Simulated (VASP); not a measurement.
# CsLiMoO4 (F-43m) in VASP: single point with PBEsol

Aim: the single point of CsLiMoO4 with PBEsol.

All numbers are computed with VASP 6.6.1; they aren't measurements. Logs are shortened: lines on timing, memory, paths and dates and some standing lists are left out, and cuts for length are marked.

**1. The cell of the first run**

Symmetry: F-43m, No. 216, cubic system. The conventional cell has a = 8.404 Å, b = 8.404 Å, c = 8.404 Å, α = 90.00°, β = 90.00°, γ = 90.00°. Within 4.6 Å of Cs (site symmetry -43m) lie 12 O at 3.49 Å and 4 Li at 3.64 Å and 6 Mo at 4.20 Å. Li (site symmetry -43m) has 4 O at 1.87 Å within 2.5 Å. Within 2.3 Å of Mo (site symmetry -43m) lie 4 O at 1.76 Å. O (site symmetry 3m) has 1 Mo at 1.76 Å and 1 Li at 1.87 Å within 2.3 Å.

**2. Single point, PBEsol**

The input, INCAR:

```
PREC = Accurate
ENCUT = 750
EDIFF = 1E-6
ISMEAR = -1
SIGMA = 0.05
LREAL = False
LASPH = True
NELM = 120
ALGO = Normal
ISIF = 2
LWAVE = False
LCHARG = False
GGA = PS
NBANDS = 34
GGA_COMPAT = False
```

The input, KPOINTS:

```
Automatic mesh
0
Gamma
  4 4 4
```

The input, POSCAR:

```
CsLiMoO4
1.0
    0.0000000000      4.2017931668      4.2017931668
    4.2017931668      0.0000000000      4.2017931668
    4.2017931668      4.2017931668      0.0000000000
Cs Li Mo O
1 1 1 4
Direct
    0.7500000000      0.7500000000      0.7500000000
    0.5000000000      0.5000000000      0.5000000000
    0.2500000000      0.2500000000      0.2500000000
    0.8863804178      0.3712065274      0.3712065274
    0.3712065274      0.3712065274      0.8863804178
    0.3712065274      0.8863804178      0.3712065274
    0.3712065274      0.3712065274      0.3712065274
```

Potentials or basis: VASP PAW PBE potentials, release 64 (Cs_sv, Li_sv, Mo_sv, O).

Started as:

```sh
> cat potpaw_PBE.64/Cs_sv/POTCAR potpaw_PBE.64/Li_sv/POTCAR potpaw_PBE.64/Mo_sv/POTCAR potpaw_PBE.64/O/POTCAR > POTCAR
> mpirun -np 1 vasp_std > vasp.out
```

OUTCAR:

```text
PREC = Accurate
   ENCUT = 750
   EDIFF = 1E-6
   ISMEAR = -1
   LREAL = False
   LASPH = True
   NELM = 120
   ISIF = 2
   GGA = PS

 ion  position               nearest neighbor table
   1  0.750  0.750  0.750-
   2  0.500  0.500  0.500-   4 1.87   5 1.87   6 1.87   7 1.87
   3  0.250  0.250  0.250-   7 1.76   5 1.76   6 1.76   4 1.76
   4  0.886  0.371  0.371-   3 1.76   2 1.87
   5  0.371  0.371  0.886-   3 1.76   2 1.87
   6  0.371  0.886  0.371-   3 1.76   2 1.87
   7  0.371  0.371  0.371-   3 1.76   2 1.87

  LATTYP: Found a face centered cubic cell.
 ALAT       =     8.4035863336

  Lattice vectors:

 A1 = (   0.0000000000,   4.2017931668,   4.2017931668)
 A2 = (   4.2017931668,   0.0000000000,   4.2017931668)
 A3 = (   4.2017931668,   4.2017931668,   0.0000000000)

Analysis of symmetry for initial positions (statically):
=====================================================================
 Subroutine PRICEL returns:
 Original cell was already a primitive cell.

 Routine SETGRP: Setting up the symmetry group for a
 face centered cubic supercell.

 Subroutine GETGRP returns: Found 24 space group operations
 (whereof 24 operations were pure point group operations)
 out of a pool of 48 trial point group operations.

The static configuration has the point symmetry T_d .

Analysis of symmetry for dynamics (positions and initial velocities):
=====================================================================
 Subroutine PRICEL returns:
 Original cell was already a primitive cell.

 Routine SETGRP: Setting up the symmetry group for a
 face centered cubic supercell.

 Subroutine GETGRP returns: Found 24 space group operations
 (whereof 24 operations were pure point group operations)
 out of a pool of 48 trial point group operations.

The dynamic configuration has the point symmetry T_d .

 Subroutine INISYM returns: Found 24 space group operations
 (whereof 24 operations are pure point group operations),
 and found     1 'primitive' translations

----------------------------------------------------------------------------------------

                                     Primitive cell

  volume of cell :     148.3659

  direct lattice vectors                    reciprocal lattice vectors
     0.000000000  4.201793167  4.201793167    -0.118996814  0.118996814  0.118996814
     4.201793167  0.000000000  4.201793167     0.118996814 -0.118996814  0.118996814
     4.201793167  4.201793167  0.000000000     0.118996814  0.118996814 -0.118996814

  length of vectors
     5.942232883  5.942232883  5.942232883     0.206108528  0.206108528  0.206108528

  position of ions in fractional coordinates (direct lattice)
     0.750000000  0.750000000  0.750000000
     0.500000000  0.500000000  0.500000000
     0.250000000  0.250000000  0.250000000
     0.886380418  0.371206527  0.371206527
     0.371206527  0.371206527  0.886380418
     0.371206527  0.886380418  0.371206527
     0.371206527  0.371206527  0.371206527

  ion indices of the primitive-cell ions
   primitive index   ion index
                 1           1
                 2           2
                 3           3
                 4           4
                 5           5
                 6           6
                 7           7

----------------------------------------------------------------------------------------

 KPOINTS: Automatic mesh

Automatic generation of k-mesh.
 Grid dimensions read from file:
 generate k-points for:    4    4    4

 Generating k-lattice:

  Cartesian coordinates                     Fractional coordinates (reciprocal lattice)
    -0.029749204  0.029749204  0.029749204     0.250000000  0.000000000  0.000000000
     0.029749204 -0.029749204  0.029749204     0.000000000  0.250000000  0.000000000
     0.029749204  0.029749204 -0.029749204     0.000000000  0.000000000  0.250000000

  Length of vectors
     0.051527132  0.051527132  0.051527132

  Shift w.r.t. Gamma in fractional coordinates (k-lattice)
     0.000000000  0.000000000  0.000000000

 Subroutine IBZKPT returns following result:
 ===========================================

 Found      8 irreducible k-points:

 Following reciprocal coordinates:
            Coordinates               Weight
  0.000000  0.000000  0.000000      1.000000
  0.250000  0.000000  0.000000      8.000000
  0.500000  0.000000  0.000000      4.000000
  0.250000  0.250000  0.000000      6.000000
  0.500000  0.250000  0.000000     24.000000
 -0.250000  0.250000  0.000000     12.000000
  0.500000  0.500000  0.000000      3.000000
 -0.250000  0.500000  0.250000      6.000000
   k-points           NKPTS =      8   k-points in BZ     NKDIM =      8   number of bands    NBANDS=     34
   number of dos      NEDOS =    301   number of ions     NIONS =      7
   total plane-waves  NPLWV = 157464
   dimension x,y,z NGX =    54 NGY =   54 NGZ =   54
   dimension x,y,z NGXF=   108 NGYF=  108 NGZF=  108
   ions per type =               1   1   1   4
   NGX,Y,Z   is equivalent  to a cutoff of  15.11, 15.11, 15.11 a.u.
   NGXF,Y,Z  is equivalent  to a cutoff of  30.22, 30.22, 30.22 a.u.
 SYSTEM =  unknown system
   PREC   = accura    normal or accurate (medium, high low for compatibility)
   ISTART =      0    job   : 0-new  1-cont  2-samecut
   ICHARG =      2    charge: 1-file 2-atom 10-const
   ISPIN  =      1    spin polarized calculation?
   LNONCOLLINEAR =      F non collinear calculations
   LSORBIT =      F    spin-orbit coupling
   LASPH  =      T    aspherical Exc in radial PAW
   ENCUT  =  750.0 eV  55.12 Ry    7.42 a.u.  13.27 13.27 13.27*2*pi/ulx,y,z
   NELM   =    120;   NELMIN=  2; NELMDL= -5     # of ELM steps
   EDIFF  = 0.1E-05   stopping-criterion for ELM
   LREAL  =      F    real-space projection
   EDIFFG = 0.1E-04   stopping-criterion for IOM
   NSW    =      0    number of steps for IOM
   IBRION =     -1    ionic relax: 0-MD 1-quasi-New 2-CG
   NFREE  =      0    steps in history (QN), initial steepest desc. (CG)
   ISIF   =      2    stress and relaxation
   ISYM   =      2    0-nonsym 1-usesym 2-fastsym
   POTIM  = 0.5000    time-step for ionic-motion
   TEBEG  =    0.0;   TEEND  =   0.0 temperature during run
   PSTRESS=    0.0 pullay stress
   NELECT =      50.0000    total number of electrons
   NUPDOWN=      -1.0000    fix difference up-down
   EMIN   =  10.00;   EMAX   =-10.00  energy-range for DOS
   EFERMI =   0.00;   METHOD = LEGACY
   ISMEAR =    -1;   SIGMA  =   0.05  broadening in eV -4-tet -1-fermi 0-gaus
   EFERMI_NEDOS =   21; number of points for ismear=-14 and -15
   IALGO  =     38    algorithm
   IMIX   =      4    mixing-type and parameters
     AMIX     =   0.40;   BMIX     =  1.00
     AMIX_MAG =   1.60;   BMIX_MAG =  1.00
  volume/ion in A,a.u.               =      21.20       143.03
  Fermi-wavevector in a.u.,A,eV,Ry     =   1.139253  2.152876 17.658965  1.297897
  Thomas-Fermi vector in A             =   2.275957
   LORBIT       =      0    0 simple, 1 ext, 2 COOP (PROOUT), +10 PAW based schemes
   GGA     = PS    functional components
   LHFCALC =     F    Hartree Fock is set to
   AEXX    =    0.0000 exact exchange contribution
   IVDW    =     0    specifies the selected vdW correction
   LEPSILON=     F    determine dielectric tensor
   LRPA    =     F    only Hartree local field effects (RPA)
 non-spin polarized calculation
  energy-cutoff  :      750.00
  volume of cell :      148.37
 maximum number of plane-waves:      6934
 NGX is ok and might be reduce to    54
   NGX = 27   NGY = 27   NGZ = 27

 number of electron      49.9999999 magnetization

 Free energy of the ion-electron system (eV)
  ---------------------------------------------------
  ext. energy  EPLUGINS =         0.00000000
  ---------------------------------------------------
  free energy    TOTEN  =       -50.82310089 eV

  energy without entropy =      -50.82310089  energy(sigma->0) =      -50.82310089

 E-fermi :   0.1751     XC(G=0):  -7.9473

 val. band max:       -0.9944598660   @ k =   0.5000   0.0000   0.0000
 cond. band min:       3.4688834240   @ k =   0.5000   0.5000   0.0000
 fundamental gap:      4.4633432900
 Fermi energy:         0.1750903279

 k-point     1 :       0.0000    0.0000    0.0000
  band No.  band energies     occupation
      1     -61.1020      2.00000
      2     -41.7813      2.00000
      3     -35.5120      2.00000
      4     -35.5120      2.00000
      5     -35.5120      2.00000
      6     -20.1505      2.00000
[... 26 lines left out ...]
     33       6.9219      0.00000
     34       6.9219      0.00000

 k-point     2 :       0.2500    0.0000    0.0000
  band No.  band energies     occupation
      1     -61.1020      2.00000
      2     -41.7813      2.00000
      3     -35.5121      2.00000
      4     -35.5120      2.00000
      5     -35.5120      2.00000
      6     -20.1459      2.00000
[... 26 lines left out ...]
     33       7.0659      0.00000
     34       7.0659      0.00000

 k-point     3 :       0.5000    0.0000    0.0000
  band No.  band energies     occupation
      1     -61.1020      2.00000
      2     -41.7813      2.00000
      3     -35.5122      2.00000
      4     -35.5121      2.00000
      5     -35.5121      2.00000
      6     -20.1412      2.00000
[... 26 lines left out ...]
     33       7.1834      0.00000
     34       7.1834      0.00000

 k-point     4 :       0.2500    0.2500    0.0000
  band No.  band energies     occupation
      1     -61.1020      2.00000
      2     -41.7813      2.00000
      3     -35.5121      2.00000
      4     -35.5121      2.00000
      5     -35.5121      2.00000
      6     -20.1447      2.00000
[... 26 lines left out ...]
     33       7.1832      0.00000
     34       7.2179      0.00000

 k-point     5 :       0.5000    0.2500    0.0000
  band No.  band energies     occupation
      1     -61.1020      2.00000
      2     -41.7813      2.00000
      3     -35.5121      2.00000
      4     -35.5121      2.00000
      5     -35.5121      2.00000
      6     -20.1404      2.00000
[... 26 lines left out ...]
     33       7.1199      0.00000
     34       7.4044      0.00000

 k-point     6 :      -0.2500    0.2500    0.0000
  band No.  band energies     occupation
      1     -61.1020      2.00000
      2     -41.7813      2.00000
      3     -35.5121      2.00000
      4     -35.5121      2.00000
      5     -35.5121      2.00000
      6     -20.1416      2.00000
[... 26 lines left out ...]
     33       6.7942      0.00000
     34       7.3285      0.00000

 k-point     7 :       0.5000    0.5000    0.0000
  band No.  band energies     occupation
      1     -61.1020      2.00000
      2     -41.7813      2.00000
      3     -35.5121      2.00000
      4     -35.5121      2.00000
      5     -35.5121      2.00000
      6     -20.1396      2.00000
[... 26 lines left out ...]
     33       7.6912      0.00000
     34       7.8431      0.00000

 k-point     8 :      -0.2500    0.5000    0.2500
  band No.  band energies     occupation
      1     -61.1020      2.00000
      2     -41.7813      2.00000
      3     -35.5121      2.00000
      4     -35.5121      2.00000
      5     -35.5121      2.00000
      6     -20.1392      2.00000
[... 26 lines left out ...]
     33       7.2242      0.00000
     34       7.4537      0.00000

------------------------ aborting loop because EDIFF is reached ----------------------------------------

  FORCE on cell =-STRESS in cart. coord.  units (eV):
  Direction    XX          YY          ZZ          XY          YZ          ZX
  --------------------------------------------------------------------------------------
  -------------------------------------------------------------------------------------
  Total        0.1597429      0.1597429      0.1597429      0.0000000     -0.0000000      0.0000000
  in kB        1.7250356      1.7250356      1.7250356      0.0000000     -0.0000000      0.0000000
  external PRESSURE =       1.7250356 kB  Pullay stress =       0.0000000 kB

 VOLUME and BASIS-vectors are now :
 -----------------------------------------------------------------------------
  energy-cutoff  :      750.00
  volume of cell :      148.37
      direct lattice vectors                 reciprocal lattice vectors
     0.000000000  4.201793167  4.201793167    -0.118996814  0.118996814  0.118996814
     4.201793167  0.000000000  4.201793167     0.118996814 -0.118996814  0.118996814
     4.201793167  4.201793167  0.000000000     0.118996814  0.118996814 -0.118996814

 POSITION                                       TOTAL-FORCE (eV/Angst)
 -----------------------------------------------------------------------------------
      6.30269      6.30269      6.30269        -0.000000     -0.000000     -0.000000
      4.20179      4.20179      4.20179        -0.000000     -0.000000     -0.000000
      2.10090      2.10090      2.10090        -0.000000     -0.000000     -0.000000
      3.11947      5.28412      5.28412         0.039308     -0.039308     -0.039308
      5.28412      5.28412      3.11947        -0.039308     -0.039308      0.039308
      5.28412      3.11947      5.28412        -0.039308      0.039308     -0.039308
      3.11947      3.11947      3.11947         0.039308      0.039308      0.039308
 -----------------------------------------------------------------------------------
    total drift:                                0.000000      0.000000      0.000000

  FREE ENERGIE OF THE ION-ELECTRON SYSTEM (eV)
  ---------------------------------------------------
  free  energy   TOTEN  =       -50.8231008935 eV

  energy  without entropy=      -50.8231008934  energy(sigma->0) =      -50.82310089
```

Wall time 1.8 min (1 thread of Intel Xeon (Emerald Rapids), shared host); peak memory 0.43 GiB.

What came out:

* Free energy: -50.8231 eV
* Pressure: 0.2 GPa
* Largest force: 0.068 eV/Å
* Band gap on the k mesh: 4.46 eV (least direct gap 4.65 eV)

Forces in eV/Å, atoms in the order of the input:
```
Cs   0.000  0.000  0.000
Li   0.000  0.000  0.000
Mo   0.000  0.000  0.000
O    0.039 -0.039 -0.039
O   -0.039 -0.039  0.039
O   -0.039  0.039 -0.039
O    0.039  0.039  0.039
```

Caveat: the PAW data sets were made with another functional, which shifts forces and pressure a little; spin-orbit coupling is left out, which moves the levels of the heavy elements.
